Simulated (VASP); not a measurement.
The electronic bands computed for CdTe, space group F-43m.

Computed with VASP 6.6.1: LDA; plane waves and PAW (Cd, Te). Run with PAW datasets (Cd, Te), PAW release LDA 64, 8×8×8 k-mesh, points per path segment 16, strain hydrostatic -0.5 %, ENCUT 400 eV, ISMEAR 0, SIGMA 0.02 eV. Where a small direct gap sets a mass, a semilocal functional that makes the gap too small makes the mass too light; phonons, excitons and temperature are left out.

The database entry behind the starting cell differs from later determinations by our own check (an axis about 1.1 % short against later determinations), so it need not match the best structure at ambient conditions.

The electronic bands at the labelled points (eV, zero at the valence-band top; v1 is the highest filled band, c1 the lowest empty one):

```csv
point,v4,v3,v2,v1,c1,c2,c3,c4
Γ,-8.17,0.00,0.00,0.00,0.70,4.46,4.46,4.46
0.47 of the way,-8.15,-2.64,-1.11,-1.11,2.90,3.18,6.25,6.25
X,-7.63,-4.62,-2.06,-2.06,2.34,2.53,8.91,9.23
0.47 of the way,-7.58,-4.57,-2.29,-2.25,3.00,3.16,7.62,7.65
W,-7.53,-4.50,-2.56,-2.45,4.33,4.54,5.48,6.12
0.53 of the way,-7.56,-4.51,-2.76,-2.01,3.29,4.49,6.39,6.78
K,-7.57,-4.52,-2.83,-1.71,2.72,4.47,7.28,7.47
0.47 of the way,-8.08,-3.40,-1.82,-0.57,2.90,4.90,5.26,5.32
Γ,-8.17,0.00,0.00,0.00,0.70,4.46,4.46,4.46
0.47 of the way,-8.17,-2.72,-0.44,-0.44,1.91,5.01,5.01,5.14
L,-7.78,-4.78,-0.86,-0.86,1.70,5.07,5.07,6.88
0.47 of the way,-7.71,-4.63,-2.01,-1.17,2.76,4.62,5.82,6.94
U,-7.57,-4.52,-2.83,-1.71,2.72,4.47,7.28,7.47
0.47 of the way,-7.56,-4.51,-2.76,-2.01,3.29,4.49,6.39,6.78
W,-7.53,-4.50,-2.56,-2.45,4.33,4.54,5.48,6.12
0.47 of the way,-7.66,-4.55,-2.37,-1.48,3.32,4.40,5.94,7.27
L,-7.78,-4.78,-0.86,-0.86,1.70,5.07,5.07,6.88
0.53 of the way,-7.69,-4.59,-2.21,-1.25,2.86,4.67,6.02,6.81
K,-7.57,-4.52,-2.83,-1.71,2.72,4.47,7.28,7.47
jump to U,-7.57,-4.52,-2.83,-1.71,2.72,4.47,7.28,7.47
0.53 of the way,-7.61,-4.59,-2.35,-1.98,2.49,3.03,8.18,8.60
X,-7.63,-4.62,-2.06,-2.06,2.34,2.53,8.91,9.23
```

Of the projections kept (Cd, Te), the largest for each band there; the rest of the weight can lie on other orbitals:

```csv
point,v4,v3,v2,v1,c1,c2,c3,c4
Γ,Cd 1.00,Te 0.81,Te 0.81,Te 0.81,Cd 0.54,Cd 0.69,Cd 0.69,Cd 0.69
X,Cd 0.88,Cd 0.57,Te 0.78,Te 0.78,Cd 0.59,Cd 0.62,Te 0.81,Te 0.54
W,Cd 0.87,Cd 0.55,Te 0.73,Te 0.77,Te 0.56,Te 0.74,Cd 0.62,Cd 0.50
K,Cd 0.88,Cd 0.55,Te 0.74,Te 0.78,Cd 0.60,Te 0.61,Te 0.60,Te 0.58
Γ,Cd 1.00,Te 0.81,Te 0.81,Te 0.81,Cd 0.54,Cd 0.69,Cd 0.69,Cd 0.69
L,Cd 0.92,Te 0.55,Te 0.79,Te 0.79,Cd 0.62,Cd 0.58,Cd 0.58,Te 0.69
```

The electronic bands as a text plot (rows in eV, shown from -8.0 to 6.7 only):

```
    6.4 |    +      ++++               +     +  ++++        +
    5.8 |   +        ++    ++         +     +    ++++++   ++
    5.2 | ++             ++++++++    +++++++ +         +++  +
    4.5 |+           ++++     ++++++++     ++ ++++++++++  ++ +
    3.9 | ++        +++                          + ++         +
    3.3 |   +++     +  +   ++                   +    +         +
    2.7 |   ++++++++    +++  ++             ++++      +   +++++++
    2.1 |  +    ++             +     +++   +           + +      +
    1.5 | +                     +   +   +++             +
    0.9 |+                       +++
    0.3 |*                       **
   -0.3 |***                 ***** ****
   -1.0 | * *              ** ***      ******         ******
   -1.6 |  * ***        ***  *      *      * ***    ***   * ***
   -2.2 |   *   ********    *  *     *      *   **** *     *   **
   -2.8 |    *       *******  *              ********       ***
   -3.4 |     *              *        *
   -4.0 |      *           **          *
   -4.6 |       ***********             *************************
   -5.2 |
   -5.9 |
   -6.5 |
   -7.1 |
   -7.7 |      **************           *************************
         Γ       X    W  K        Γ      L     U  W     L   K|U X
```

Describe the result.

The 18 valence electrons fill 9 bands exactly, which allows a gap. On this path the gap is direct, 0.70 eV, with the valence top at Γ and the conduction bottom at Γ.

Wall times in the study that this comes from, which may hold more runs than are used here (VASP, CdTe, 2 atoms, cutoff 400 eV), all on 4 MPI ranks of Intel Xeon Platinum 8488C (Sapphire Rapids), shared host:

| run | level | k-mesh | runs | wall time |
| --- | --- | --- | --- | --- |
| relaxation of atoms | LDA | 8×8×8 | 5 | 6.8 to 12 s each |
| SCF and bands | LDA | 10×10×10 | 1 | 45 s |
| SCF and bands | LDA | 8×8×8 | 6 | 11 to 40 s each |
| SCF and bands | LDA, spin-orbit | 8×8×8 | 2 | 56 to 91 s each |
| DFPT phonons and dielectric response | LDA | 10×10×10 | 1 | 4.3 min |
| SCF | PBE | 4×4×4 | 1 | 4.2 s |
| SCF and bands | HSE06 | 4×4×4 | 1 | 6.7 min |

[Lines on the potential files, build, host, timing and source positions are cut from VASP's logs without a mark.]

[Logs are printed without paths, hosts, clocks, repeated set-up lines and the standing remarks that a program may print on its own settings, such as how far it seeks lower states.]

[Hosts, paths, dates, database ids (printed as entryN), source tags and the programs' standing remarks are cut or masked in the printed files.]

[In band tables of VASP the shares of atoms and orbitals are scaled to a sum of 1 inside the atoms' spheres.]
